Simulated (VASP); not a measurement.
# ZrZnF6 (Fm-3m) in VASP: single point with r2SCAN

Aim: the single point of ZrZnF6 with r2SCAN.

Program: VASP 6.6.1. These are calculated values, not measurements. Logs are shortened: lines on timing, memory, paths and dates and some standing lists are left out, and cuts for length are marked.

### 1 The cell of the first run

The structure is cubic, space group Fm-3m (No. 225). The conventional cell has a = 8.058 Å, b = 8.058 Å, c = 8.058 Å, α = 90.00°, β = 90.00°, γ = 90.00°. Zr (site symmetry m-3m) has 6 F at 2.01 Å within 2.7 Å. Zn (site symmetry m-3m) has 6 F at 2.02 Å within 2.7 Å. Within 2.7 Å of F (site symmetry 4mm) lie 1 Zr at 2.01 Å and 1 Zn at 2.02 Å.

### 2 Single point, r2SCAN

Input file POSCAR:

```
ZrZnF6
1.0
    0.0000000000      4.0288961000      4.0288961000
    4.0288961000      0.0000000000      4.0288961000
    4.0288961000      4.0288961000      0.0000000000
Zr Zn F
1 1 6
Direct
    0.0000000000      0.0000000000      0.0000000000
    0.5000000000      0.5000000000      0.5000000000
    0.7501398600      0.2498601400      0.2498601400
    0.2498601400      0.7501398600      0.7501398600
    0.2498601400      0.7501398600      0.2498601400
    0.7501398600      0.2498601400      0.7501398600
    0.2498601400      0.2498601400      0.7501398600
    0.7501398600      0.7501398600      0.2498601400
```

Input file INCAR.step1:

```
PREC     = Accurate       # precision mode
ENCUT    = 520            # plane-wave cutoff, eV
ISMEAR   = 0              # smearing method
SIGMA    = 0.01           # smearing width, eV
LREAL    = False          # projectors in reciprocal space
LASPH    = True           # aspherical terms in the spheres
NELM     = 60             # most SCF steps
NBANDS   = 43             # bands
GGA      = PE             # functional
ALGO     = Normal         # electronic algorithm
EDIFF    = 1E-4           # SCF threshold, eV
LWAVE    = True           # write WAVECAR
LCHARG   = False          # write CHGCAR
```

Input file INCAR.step2:

```
PREC     = Accurate       # precision mode
ENCUT    = 520            # plane-wave cutoff, eV
EDIFF    = 1E-6           # SCF threshold, eV
ISMEAR   = 0              # smearing method
SIGMA    = 0.01           # smearing width, eV
LREAL    = False          # projectors in reciprocal space
LASPH    = True           # aspherical terms in the spheres
NELM     = 60             # most SCF steps
ALGO     = Normal         # electronic algorithm
ISIF     = 2              # what is computed and relaxed
LWAVE    = False          # write WAVECAR
LCHARG   = False          # write CHGCAR
METAGGA  = R2SCAN         # meta-GGA
LMIXTAU  = True         
NBANDS   = 43             # bands
ISTART   = 1
```

Input file KPOINTS:

```
Automatic mesh
0
Gamma
  2 2 2
```

Potentials or basis: VASP PAW PBE potentials, release 64 (Zr_sv, Zn, F).

On the command line:

```
$ cat potpaw_PBE.64/Zr_sv/POTCAR potpaw_PBE.64/Zn/POTCAR potpaw_PBE.64/F/POTCAR > POTCAR
$ cp INCAR.step1 INCAR
$ mpirun -np 1 vasp_std > vasp.out
$ cp INCAR.step2 INCAR
$ mpirun -np 1 vasp_std > vasp.out
```

OUTCAR:

```text
PREC = Accurate
   ENCUT = 520
   EDIFF = 1E-6
   ISMEAR = 0
   LREAL = False
   LASPH = True
   NELM = 60
   ISIF = 2
   METAGGA = R2SCAN
   ISTART = 1

 ion  position               nearest neighbor table
   1  0.000  0.000  0.000-   3 2.01   4 2.01   5 2.01   6 2.01   7 2.01   8 2.01
   2  0.500  0.500  0.500-   3 2.02   4 2.02   5 2.02   6 2.02   7 2.02   8 2.02
   3  0.750  0.250  0.250-   1 2.01   2 2.02
   4  0.250  0.750  0.750-   1 2.01   2 2.02
   5  0.250  0.750  0.250-   1 2.01   2 2.02
   6  0.750  0.250  0.750-   1 2.01   2 2.02
   7  0.250  0.250  0.750-   1 2.01   2 2.02
   8  0.750  0.750  0.250-   1 2.01   2 2.02

  LATTYP: Found a face centered cubic cell.
 ALAT       =     8.0577922000

  Lattice vectors:

 A1 = (   0.0000000000,   4.0288961000,   4.0288961000)
 A2 = (   4.0288961000,   0.0000000000,   4.0288961000)
 A3 = (   4.0288961000,   4.0288961000,   0.0000000000)

Analysis of symmetry for initial positions (statically):
=====================================================================
 Subroutine PRICEL returns:
 Original cell was already a primitive cell.

 Routine SETGRP: Setting up the symmetry group for a
 face centered cubic supercell.

 Subroutine GETGRP returns: Found 48 space group operations
 (whereof 48 operations were pure point group operations)
 out of a pool of 48 trial point group operations.

The static configuration has the point symmetry O_h .

Analysis of symmetry for dynamics (positions and initial velocities):
=====================================================================
 Subroutine PRICEL returns:
 Original cell was already a primitive cell.

 Routine SETGRP: Setting up the symmetry group for a
 face centered cubic supercell.

 Subroutine GETGRP returns: Found 48 space group operations
 (whereof 48 operations were pure point group operations)
 out of a pool of 48 trial point group operations.

The dynamic configuration has the point symmetry O_h .

 Subroutine INISYM returns: Found 48 space group operations
 (whereof 48 operations are pure point group operations),
 and found     1 'primitive' translations

----------------------------------------------------------------------------------------

                                     Primitive cell

  volume of cell :     130.7941

  direct lattice vectors                    reciprocal lattice vectors
     0.000000000  4.028896100  4.028896100    -0.124103473  0.124103473  0.124103473
     4.028896100  0.000000000  4.028896100     0.124103473 -0.124103473  0.124103473
     4.028896100  4.028896100  0.000000000     0.124103473  0.124103473 -0.124103473

  length of vectors
     5.697719506  5.697719506  5.697719506     0.214953521  0.214953521  0.214953521

  position of ions in fractional coordinates (direct lattice)
     0.000000000  0.000000000  0.000000000
     0.500000000  0.500000000  0.500000000
     0.750139860  0.249860140  0.249860140
     0.249860140  0.750139860  0.750139860
     0.249860140  0.750139860  0.249860140
     0.750139860  0.249860140  0.750139860
     0.249860140  0.249860140  0.750139860
     0.750139860  0.750139860  0.249860140

  ion indices of the primitive-cell ions
   primitive index   ion index
                 1           1
                 2           2
                 3           3
                 4           4
                 5           5
                 6           6
                 7           7
                 8           8

----------------------------------------------------------------------------------------

 KPOINTS: Automatic mesh

Automatic generation of k-mesh.
 Grid dimensions read from file:
 generate k-points for:    2    2    2

 Generating k-lattice:

  Cartesian coordinates                     Fractional coordinates (reciprocal lattice)
    -0.062051737  0.062051737  0.062051737     0.500000000  0.000000000  0.000000000
     0.062051737 -0.062051737  0.062051737     0.000000000  0.500000000  0.000000000
     0.062051737  0.062051737 -0.062051737     0.000000000  0.000000000  0.500000000

  Length of vectors
     0.107476761  0.107476761  0.107476761

  Shift w.r.t. Gamma in fractional coordinates (k-lattice)
     0.000000000  0.000000000  0.000000000

 Subroutine IBZKPT returns following result:
 ===========================================

 Found      3 irreducible k-points:

 Following reciprocal coordinates:
            Coordinates               Weight
  0.000000  0.000000  0.000000      1.000000
  0.500000  0.000000  0.000000      4.000000
  0.500000  0.500000  0.000000      3.000000
   k-points           NKPTS =      3   k-points in BZ     NKDIM =      3   number of bands    NBANDS=     43
   number of dos      NEDOS =    301   number of ions     NIONS =      8
   total plane-waves  NPLWV =  74088
   dimension x,y,z NGX =    42 NGY =   42 NGZ =   42
   dimension x,y,z NGXF=    84 NGYF=   84 NGZF=   84
   ions per type =               1   1   6
   NGX,Y,Z   is equivalent  to a cutoff of  12.25, 12.25, 12.25 a.u.
   NGXF,Y,Z  is equivalent  to a cutoff of  24.51, 24.51, 24.51 a.u.
 SYSTEM =  unknown system
   PREC   = accura    normal or accurate (medium, high low for compatibility)
   ISTART =      1    job   : 0-new  1-cont  2-samecut
   ICHARG =      0    charge: 1-file 2-atom 10-const
   ISPIN  =      1    spin polarized calculation?
   LNONCOLLINEAR =      F non collinear calculations
   LSORBIT =      F    spin-orbit coupling
   LASPH  =      T    aspherical Exc in radial PAW
   ENCUT  =  520.0 eV  38.22 Ry    6.18 a.u.  10.59 10.59 10.59*2*pi/ulx,y,z
   NELM   =     60;   NELMIN=  2; NELMDL=  0     # of ELM steps
   EDIFF  = 0.1E-05   stopping-criterion for ELM
   LREAL  =      F    real-space projection
   EDIFFG = 0.1E-04   stopping-criterion for IOM
   NSW    =      0    number of steps for IOM
   IBRION =     -1    ionic relax: 0-MD 1-quasi-New 2-CG
   NFREE  =      0    steps in history (QN), initial steepest desc. (CG)
   ISIF   =      2    stress and relaxation
   ISYM   =      2    0-nonsym 1-usesym 2-fastsym
   POTIM  = 0.5000    time-step for ionic-motion
   TEBEG  =    0.0;   TEEND  =   0.0 temperature during run
   PSTRESS=    0.0 pullay stress
   NELECT =      66.0000    total number of electrons
   NUPDOWN=      -1.0000    fix difference up-down
   EMIN   =  10.00;   EMAX   =-10.00  energy-range for DOS
   EFERMI =   0.00;   METHOD = LEGACY
   ISMEAR =     0;   SIGMA  =   0.01  broadening in eV -4-tet -1-fermi 0-gaus
   EFERMI_NEDOS =   21; number of points for ismear=-14 and -15
   IALGO  =     38    algorithm
   IMIX   =      4    mixing-type and parameters
     AMIX     =   0.40;   BMIX     =  1.00
     AMIX_MAG =   1.60;   BMIX_MAG =  1.00
  volume/ion in A,a.u.               =      16.35       110.33
  Fermi-wavevector in a.u.,A,eV,Ry     =   1.303347  2.462969 23.112401  1.698714
  Thomas-Fermi vector in A             =   2.434355
   LORBIT       =      0    0 simple, 1 ext, 2 COOP (PROOUT), +10 PAW based schemes
   METAGGA = R2SCAN    functional components
   LHFCALC =     F    Hartree Fock is set to
   AEXX    =    0.0000 exact exchange contribution
   IVDW    =     0    specifies the selected vdW correction
   LEPSILON=     F    determine dielectric tensor
   LRPA    =     F    only Hartree local field effects (RPA)
 non-spin polarized calculation
 Gauss-broadening in eV      SIGMA  =   0.01
  energy-cutoff  :      520.00
  volume of cell :      130.79
 maximum number of plane-waves:      3527
   NGX = 21   NGY = 21   NGZ = 21

 number of electron      65.9999975 magnetization

 Free energy of the ion-electron system (eV)
  ---------------------------------------------------
  ext. energy  EPLUGINS =         0.00000000
  ---------------------------------------------------
  free energy    TOTEN  =       -78.02285716 eV

  energy without entropy =      -78.02285716  energy(sigma->0) =      -78.02285716

 E-fermi :  -2.8341     XC(G=0):  -8.7013

 val. band max:       -2.9196889739   @ k =   0.5000   0.0000   0.0000
 cond. band min:       3.7926556707   @ k =   0.5000   0.0000   0.0000
 fundamental gap:      6.7123446446
 Fermi energy:        -2.8340562740

 k-point     1 :       0.0000    0.0000    0.0000
  band No.  band energies     occupation
      1     -51.3042      2.00000
      2     -29.2418      2.00000
      3     -29.2418      2.00000
      4     -29.2418      2.00000
      5     -25.0918      2.00000
      6     -24.8176      2.00000
[... 35 lines left out ...]
     42      11.1153      0.00000
     43      11.1153      0.00000

 k-point     2 :       0.5000    0.0000    0.0000
  band No.  band energies     occupation
      1     -51.3042      2.00000
      2     -29.2591      2.00000
      3     -29.2386      2.00000
      4     -29.2386      2.00000
      5     -24.8771      2.00000
      6     -24.8771      2.00000
[... 35 lines left out ...]
     42      11.4546      0.00000
     43      11.4606      0.00000

 k-point     3 :       0.5000    0.5000    0.0000
  band No.  band energies     occupation
      1     -51.3042      2.00000
      2     -29.2458      2.00000
      3     -29.2437      2.00000
      4     -29.2437      2.00000
      5     -25.0882      2.00000
      6     -24.8131      2.00000
[... 35 lines left out ...]
     42       9.6438      0.00000
     43       9.6439      0.00000

------------------------ aborting loop because EDIFF is reached ----------------------------------------

  FORCE on cell =-STRESS in cart. coord.  units (eV):
  Direction    XX          YY          ZZ          XY          YZ          ZX
  --------------------------------------------------------------------------------------
  -------------------------------------------------------------------------------------
  Total        0.1449333      0.1449333      0.1449333      0.0000000      0.0000000     -0.0000000
  in kB        1.7753765      1.7753765      1.7753765      0.0000000      0.0000000     -0.0000000
  external PRESSURE =       1.7753765 kB  Pullay stress =       0.0000000 kB

 VOLUME and BASIS-vectors are now :
 -----------------------------------------------------------------------------
  energy-cutoff  :      520.00
  volume of cell :      130.79
      direct lattice vectors                 reciprocal lattice vectors
     0.000000000  4.028896100  4.028896100    -0.124103473  0.124103473  0.124103473
     4.028896100  0.000000000  4.028896100     0.124103473 -0.124103473  0.124103473
     4.028896100  4.028896100  0.000000000     0.124103473  0.124103473 -0.124103473

 POSITION                                       TOTAL-FORCE (eV/Angst)
 -----------------------------------------------------------------------------------
      0.00000      0.00000      0.00000         0.000000      0.000000      0.000000
      4.02890      4.02890      4.02890         0.000000     -0.000000      0.000000
      2.01332      4.02890      4.02890         0.003302      0.000000      0.000000
      6.04447      4.02890      4.02890        -0.003302      0.000000      0.000000
      4.02890      2.01332      4.02890         0.000000      0.003302      0.000000
      4.02890      6.04447      4.02890         0.000000     -0.003302      0.000000
      4.02890      4.02890      2.01332         0.000000      0.000000      0.003302
      4.02890      4.02890      6.04447         0.000000      0.000000     -0.003302
 -----------------------------------------------------------------------------------
    total drift:                               -0.000000     -0.000000      0.000000

  FREE ENERGIE OF THE ION-ELECTRON SYSTEM (eV)
  ---------------------------------------------------
  free  energy   TOTEN  =       -78.0228571555 eV

  energy  without entropy=      -78.0228571555  energy(sigma->0) =      -78.02285716
```

It took 58 s on 1 thread of Intel Xeon Platinum 8559C (Emerald Rapids), shared host; peak memory 0.28 GiB.

Results:

| Item | Value |
| --- | --- |
| Free energy | -78.0229 eV |
| Pressure | 0.2 GPa |
| Largest force | 0.003 eV/Å |
| Band gap on the k mesh | 6.71 eV |

Forces in eV/Å, atoms in the order of the input:
```
Zr   0.000  0.000  0.000
Zn   0.000  0.000  0.000
F    0.003  0.000  0.000
F   -0.003  0.000  0.000
F    0.000  0.003  0.000
F    0.000 -0.003  0.000
F    0.000  0.000  0.003
F    0.000  0.000 -0.003
```

Caveat: the k points lie up to 0.68 Å⁻¹ apart; the PAW data sets were made with another functional, which shifts forces and pressure a little. A k mesh can miss the band edges.
